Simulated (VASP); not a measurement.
# AlInSb2 (P-4m2) in VASP: a series of runs, part 2 of 3

VASP 6.6.1. The steps go on from the part before.

**4. Single point, PBEsol (strain +0.000 along x and y, -0.030 along z)**

INCAR

```
PREC = Accurate ; ENCUT = 500
EDIFF = 1E-6 ; ISMEAR = 0
SIGMA = 0.03 ; LREAL = F
LASPH = T ; NELM = 120
ALGO = Normal ; ISIF = 2
LWAVE = F ; LCHARG = T
GGA = PS ; LELF = T
LVHAR = T ; NBANDS = 21
GGA_COMPAT = F
```

KPOINTS

```
regular mesh
0
Gamma
  8 8 6
```

POSCAR

```
AlInSb2
1.0
    4.5061655400      0.0000000000      0.0000000000
    0.0000000000      4.5061655400      0.0000000000
    0.0000000000      0.0000000000      6.1583583003
Al In Sb
1 1 2
Direct
    0.0000000000      0.0000000000      0.0000000000
    0.5000000000      0.5000000000      0.5000000000
    0.0000000000      0.5000000000      0.2333653700
    0.5000000000      0.0000000000      0.7666346300
```

Potentials or basis: VASP PAW PBE potentials, release 64 (Al, In_d, Sb).

Command:

```sh
$ cat potpaw_PBE.64/Al/POTCAR potpaw_PBE.64/In_d/POTCAR potpaw_PBE.64/Sb/POTCAR > POTCAR
$ mpirun -np 1 vasp_std > vasp.out
```

OUTCAR:

```text
PREC = Accurate
   ENCUT = 500
   EDIFF = 1E-6
   ISMEAR = 0
   LREAL = F
   LASPH = T
   NELM = 120
   ISIF = 2
   GGA = PS

 ion  position               nearest neighbor table
   1  0.000  0.000  0.000-   3 2.67   4 2.67   3 2.67   4 2.67
   2  0.500  0.500  0.500-   3 2.79   4 2.79   4 2.79   3 2.79
   3  0.000  0.500  0.233-   1 2.67   1 2.67   2 2.79   2 2.79
   4  0.500  0.000  0.767-   1 2.67   1 2.67   2 2.79   2 2.79

  LATTYP: Found a simple tetragonal cell.
 ALAT       =     4.5061655400
 C/A-ratio  =     1.3666515901

  Lattice vectors:

 A1 = (   4.5061655400,   0.0000000000,   0.0000000000)
 A2 = (   0.0000000000,   4.5061655400,   0.0000000000)
 A3 = (   0.0000000000,   0.0000000000,   6.1583583003)

Analysis of symmetry for initial positions (statically):
=====================================================================
 Subroutine PRICEL returns:
 Original cell was already a primitive cell.

 Routine SETGRP: Setting up the symmetry group for a
 simple tetragonal supercell.

 Subroutine GETGRP returns: Found  8 space group operations
 (whereof  8 operations were pure point group operations)
 out of a pool of 16 trial point group operations.

The static configuration has the point symmetry D_2d.

Analysis of symmetry for dynamics (positions and initial velocities):
=====================================================================
 Subroutine PRICEL returns:
 Original cell was already a primitive cell.

 Routine SETGRP: Setting up the symmetry group for a
 simple tetragonal supercell.

 Subroutine GETGRP returns: Found  8 space group operations
 (whereof  8 operations were pure point group operations)
 out of a pool of 16 trial point group operations.

The dynamic configuration has the point symmetry D_2d.

 Subroutine INISYM returns: Found  8 space group operations
 (whereof  8 operations are pure point group operations),
 and found     1 'primitive' translations

----------------------------------------------------------------------------------------

                                     Primitive cell

  volume of cell :     125.0487

  direct lattice vectors                    reciprocal lattice vectors
     4.506165540  0.000000000  0.000000000     0.221918168  0.000000000  0.000000000
     0.000000000  4.506165540  0.000000000     0.000000000  0.221918168  0.000000000
     0.000000000  0.000000000  6.158358300     0.000000000  0.000000000  0.162380938

  length of vectors
     4.506165540  4.506165540  6.158358300     0.221918168  0.221918168  0.162380938

  position of ions in fractional coordinates (direct lattice)
     0.000000000  0.000000000  0.000000000
     0.500000000  0.500000000  0.500000000
     0.000000000  0.500000000  0.233365370
     0.500000000  0.000000000  0.766634630

  ion indices of the primitive-cell ions
   primitive index   ion index
                 1           1
                 2           2
                 3           3
                 4           4

----------------------------------------------------------------------------------------

 KPOINTS: regular mesh

Automatic generation of k-mesh.
 Grid dimensions read from file:
 generate k-points for:    8    8    6

 Generating k-lattice:

  Cartesian coordinates                     Fractional coordinates (reciprocal lattice)
     0.027739771  0.000000000  0.000000000     0.125000000  0.000000000  0.000000000
     0.000000000  0.027739771  0.000000000     0.000000000  0.125000000  0.000000000
     0.000000000  0.000000000  0.027063490     0.000000000  0.000000000  0.166666667

  Length of vectors
     0.027739771  0.027739771  0.027063490

  Shift w.r.t. Gamma in fractional coordinates (k-lattice)
     0.000000000  0.000000000  0.000000000

 Subroutine IBZKPT returns following result:
 ===========================================

 Found     60 irreducible k-points:

 Following reciprocal coordinates:
            Coordinates               Weight
  0.000000  0.000000  0.000000      1.000000
  0.125000  0.000000  0.000000      4.000000
  0.250000  0.000000  0.000000      4.000000
  0.375000  0.000000  0.000000      4.000000
  0.500000  0.000000  0.000000      2.000000
  0.125000  0.125000  0.000000      4.000000
[... 16 lines left out ...]
  0.375000  0.125000  0.166667     16.000000
  0.500000  0.125000  0.166667      8.000000
 [... further k-points ...]
   k-points           NKPTS =     60   k-points in BZ     NKDIM =     60   number of bands    NBANDS=     21
   number of dos      NEDOS =    301   number of ions     NIONS =      4
   total plane-waves  NPLWV =  62208
   dimension x,y,z NGX =    36 NGY =   36 NGZ =   48
   dimension x,y,z NGXF=    72 NGYF=   72 NGZF=   96
   ions per type =               1   1   2
   NGX,Y,Z   is equivalent  to a cutoff of  13.28, 13.28, 12.96 a.u.
   NGXF,Y,Z  is equivalent  to a cutoff of  26.56, 26.56, 25.92 a.u.
 SYSTEM =  unknown system
   PREC   = accura    normal or accurate (medium, high low for compatibility)
   ISTART =      0    job   : 0-new  1-cont  2-samecut
   ICHARG =      2    charge: 1-file 2-atom 10-const
   ISPIN  =      1    spin polarized calculation?
   LNONCOLLINEAR =      F non collinear calculations
   LSORBIT =      F    spin-orbit coupling
   LASPH  =      T    aspherical Exc in radial PAW
   ENCUT  =  500.0 eV  36.75 Ry    6.06 a.u.   8.22  8.22 11.23*2*pi/ulx,y,z
   NELM   =    120;   NELMIN=  2; NELMDL= -5     # of ELM steps
   EDIFF  = 0.1E-05   stopping-criterion for ELM
   LREAL  =      F    real-space projection
   EDIFFG = 0.1E-04   stopping-criterion for IOM
   NSW    =      0    number of steps for IOM
   IBRION =     -1    ionic relax: 0-MD 1-quasi-New 2-CG
   NFREE  =      0    steps in history (QN), initial steepest desc. (CG)
   ISIF   =      2    stress and relaxation
   ISYM   =      2    0-nonsym 1-usesym 2-fastsym
   POTIM  = 0.5000    time-step for ionic-motion
   TEBEG  =    0.0;   TEEND  =   0.0 temperature during run
   PSTRESS=    0.0 pullay stress
   NELECT =      26.0000    total number of electrons
   NUPDOWN=      -1.0000    fix difference up-down
   EMIN   =  10.00;   EMAX   =-10.00  energy-range for DOS
   EFERMI =   0.00;   METHOD = LEGACY
   ISMEAR =     0;   SIGMA  =   0.03  broadening in eV -4-tet -1-fermi 0-gaus
   EFERMI_NEDOS =   21; number of points for ismear=-14 and -15
   IALGO  =     38    algorithm
   IMIX   =      4    mixing-type and parameters
     AMIX     =   0.40;   BMIX     =  1.00
     AMIX_MAG =   1.60;   BMIX_MAG =  1.00
  volume/ion in A,a.u.               =      31.26       210.97
  Fermi-wavevector in a.u.,A,eV,Ry     =   0.969854  1.832758 12.797859  0.940616
  Thomas-Fermi vector in A             =   2.099941
   LORBIT       =      0    0 simple, 1 ext, 2 COOP (PROOUT), +10 PAW based schemes
   GGA     = PS    functional components
   LHFCALC =     F    Hartree Fock is set to
   AEXX    =    0.0000 exact exchange contribution
   IVDW    =     0    specifies the selected vdW correction
   LEPSILON=     F    determine dielectric tensor
   LRPA    =     F    only Hartree local field effects (RPA)
 non-spin polarized calculation
 Gauss-broadening in eV      SIGMA  =   0.03
  energy-cutoff  :      500.00
  volume of cell :      125.05
 maximum number of plane-waves:      3200
 NGX is ok and might be reduce to    36
   NGX = 17   NGY = 17   NGZ = 23

 number of electron      26.0000007 magnetization

 Free energy of the ion-electron system (eV)
  ---------------------------------------------------
  ext. energy  EPLUGINS =         0.00000000
  ---------------------------------------------------
  free energy    TOTEN  =       -16.52460631 eV

  energy without entropy =      -16.52460631  energy(sigma->0) =      -16.52460631

 E-fermi :   5.0707     XC(G=0):  -8.8699

 val. band max:        4.8764991471   @ k =   0.0000   0.0000   0.0000
 cond. band min:       5.5229894204   @ k =   0.0000   0.0000   0.0000
 fundamental gap:      0.6464902733
 Fermi energy:         5.0706997363

 k-point     1 :       0.0000    0.0000    0.0000
  band No.  band energies     occupation
      1      -9.5568      2.00000
      2      -9.4897      2.00000
      3      -9.4897      2.00000
      4      -9.4326      2.00000
      5      -9.4167      2.00000
      6      -5.8779      2.00000
[... 550 lines left out ...]
      5      -9.4225      2.00000
      6      -4.5253      2.00000
[... 13 lines left out ...]
     20      10.4635      0.00000
     21      10.5094      0.00000

 [... further k-points ...]

------------------------ aborting loop because EDIFF is reached ----------------------------------------

  FORCE on cell =-STRESS in cart. coord.  units (eV):
  Direction    XX          YY          ZZ          XY          YZ          ZX
  --------------------------------------------------------------------------------------
  -------------------------------------------------------------------------------------
  Total        0.4061009      0.4061009      1.1957893      0.0000000      0.0000000      0.0000000
  in kB        5.2031370      5.2031370     15.3209609      0.0000000      0.0000000      0.0000000
  external PRESSURE =       8.5757449 kB  Pullay stress =       0.0000000 kB

 VOLUME and BASIS-vectors are now :
 -----------------------------------------------------------------------------
  energy-cutoff  :      500.00
  volume of cell :      125.05
      direct lattice vectors                 reciprocal lattice vectors
     4.506165540  0.000000000  0.000000000     0.221918168  0.000000000  0.000000000
     0.000000000  4.506165540  0.000000000     0.000000000  0.221918168  0.000000000
     0.000000000  0.000000000  6.158358300     0.000000000  0.000000000  0.162380938

 POSITION                                       TOTAL-FORCE (eV/Angst)
 -----------------------------------------------------------------------------------
      0.00000      0.00000      0.00000         0.000000      0.000000      0.000000
      2.25308      2.25308      3.07918        -0.000000      0.000000      0.000000
      0.00000      2.25308      1.43715         0.000000      0.000000     -0.010254
      2.25308      0.00000      4.72121         0.000000     -0.000000      0.010254
 -----------------------------------------------------------------------------------
    total drift:                                0.000000      0.000000      0.000000

  FREE ENERGIE OF THE ION-ELECTRON SYSTEM (eV)
  ---------------------------------------------------
  free  energy   TOTEN  =       -16.5246063062 eV

  energy  without entropy=      -16.5246063062  energy(sigma->0) =      -16.52460631
```

OSZICAR:

```text
N       E                     dE             d eps       ncg     rms          rms(c)
DAV:   1     0.164384144678E+03    0.16438E+03   -0.10019E+04  2520   0.107E+03
DAV:   2    -0.287724299619E+01   -0.16726E+03   -0.16095E+03  2744   0.266E+02
DAV:   3    -0.163752014145E+02   -0.13498E+02   -0.13342E+02  3202   0.824E+01
DAV:   4    -0.167857111251E+02   -0.41051E+00   -0.41021E+00  2948   0.161E+01
DAV:   5    -0.168073959648E+02   -0.21685E-01   -0.21684E-01  3890   0.357E+00    0.540E+00
DAV:   6    -0.165817576228E+02    0.22564E+00   -0.29970E-01  3446   0.698E+00    0.317E+00
DAV:   7    -0.165256411720E+02    0.56116E-01   -0.19019E-01  3470   0.319E+00    0.773E-01
DAV:   8    -0.165239404393E+02    0.17007E-02   -0.17254E-02  3509   0.142E+00    0.511E-01
DAV:   9    -0.165244830012E+02   -0.54256E-03   -0.18317E-03  2855   0.279E-01    0.999E-02
DAV:  10    -0.165245735316E+02   -0.90530E-04   -0.12089E-04  3263   0.831E-02    0.541E-02
DAV:  11    -0.165245984518E+02   -0.24920E-04   -0.23808E-05  2878   0.358E-02    0.130E-02
DAV:  12    -0.165246060000E+02   -0.75481E-05   -0.64606E-06  2855   0.139E-02    0.715E-03
DAV:  13    -0.165246063062E+02   -0.30620E-06   -0.98625E-07  2455   0.529E-03
   1 F= -.16524606E+02 E0= -.16524606E+02  d E =-.557750E-22
```

stdout:

```text
POSCAR found type information on POSCAR AlInSb
 POSCAR found :  3 types and       4 ions
 scaLAPACK will be used
 -----------------------------------------------------------------------------
|                                                                             |
|                                                                             |
|     You enforced a specific xc type in the INCAR file but a different       |
|     I HOPE YOU KNOW WHAT YOU ARE DOING!                                     |
|                                                                             |
 -----------------------------------------------------------------------------

 LDA part: xc-table for (Slater+PW92), standard interpolation
 POSCAR, INCAR and KPOINTS ok, starting setup
 FFT: planning ... GRIDC
 FFT: planning ... GRID_SOFT
 FFT: planning ... GRID
 WAVECAR not read
 entering main loop
```

Wall time 56 s (1 thread of Intel Xeon 6975P-C (Granite Rapids), shared host); peak memory 0.33 GiB.

What came out:

```yaml
Free_energy: -16.5246 eV
Pressure: 0.9 GPa
Largest_force: 0.010 eV/Å
Band_gap_on_the_k_mesh: 0.65 eV
```

Forces on the atoms (eV/Å):
```
Al   0.000  0.000  0.000
In   0.000  0.000  0.000
Sb   0.000  0.000 -0.010
Sb   0.000  0.000  0.010
```

Caveat: the cell differs from its parent crystal (strain +0.000 along x and y, -0.030 along z); the PAW data sets were made with another functional, which shifts forces and pressure a little; spin-orbit coupling is left out, which moves the levels of the heavy elements.

**5. Single point, PBEsol (strain -0.015 along x and y, +0.000 along z)**

INCAR

```
SYSTEM = AlInSb2
  PREC = Accurate
  ENCUT = 500
  EDIFF = 1E-6
  ISMEAR = 0
  SIGMA = 0.03
  LREAL = .FALSE.
  LASPH = .TRUE.
  NELM = 120
  ALGO = Normal
  ISIF = 2
  LWAVE = .FALSE.
  LCHARG = .TRUE.
  GGA = PS
  LELF = .TRUE.
  LVHAR = .TRUE.
  NBANDS = 21
  GGA_COMPAT = .FALSE.
```

KPOINTS

```
regular mesh
0
G
  8 8 6
  0 0 0
```

POSCAR

```
AlInSb2
1.0
    4.4385730569      0.0000000000      0.0000000000
    0.0000000000      4.4385730569      0.0000000000
    0.0000000000      0.0000000000      6.3488229900
Al In Sb
1 1 2
Direct
    0.0000000000      0.0000000000      0.0000000000
    0.5000000000      0.5000000000      0.5000000000
    0.0000000000      0.5000000000      0.2333653700
    0.5000000000      0.0000000000      0.7666346300
```

Command:

```sh
$ cat potpaw_PBE.64/Al/POTCAR potpaw_PBE.64/In_d/POTCAR potpaw_PBE.64/Sb/POTCAR > POTCAR
$ mpirun -np 1 vasp_std > vasp.out
```

Run time: 55 s. Hardware: 1 thread of Intel Xeon 6975P-C (Granite Rapids), shared host; peak memory 0.32 GiB.

Results (log left out):

```
Free energy            : -16.5323 eV
Pressure               : 0.9 GPa
Largest force          : 0.035 eV/Å
Band gap on the k mesh : 0.58 eV
```

Forces on the atoms (eV/Å):
```
Al   0.000  0.000  0.000
In   0.000  0.000  0.000
Sb   0.000  0.000  0.035
Sb   0.000  0.000 -0.035
```

Stress tensor (GPa, compression positive):
```
1.02 0.00 0.00
0.00 1.02 0.00
0.00 0.00 0.61
```

Levels at points of the mesh, in eV from the valence-band top:
```tsv
k point	band 10	band 11	band 12	band 13	band 14	band 15	band 16	band 17
(0.00, 0.00, 0.00)	-2.32	-0.25	0.00	0.00	0.58	1.30	1.31	2.97
(0.50, 0.00, 0.00)	-3.03	-2.79	-1.32	-0.81	1.96	2.56	4.34	4.37
(0.50, 0.50, 0.00)	-2.44	-2.31	-2.31	-2.21	0.75	1.12	1.12	1.71
(0.00, 0.00, 0.50)	-1.72	-1.72	-1.20	-1.20	1.37	1.65	2.63	2.95
(0.50, 0.00, 0.50)	-1.28	-1.09	-1.01	-0.71	0.64	0.98	3.34	3.64
(0.50, 0.50, 0.50)	-3.17	-2.96	-2.83	-2.83	3.69	3.82	3.82	4.02
```

Caveat: the cell differs from its parent crystal (strain -0.015 along x and y, +0.000 along z); the PAW data sets were made with another functional, which shifts forces and pressure a little; spin-orbit coupling is left out, which moves the levels of the heavy elements. A k mesh can miss the band edges.

[end of part 2 of 3]
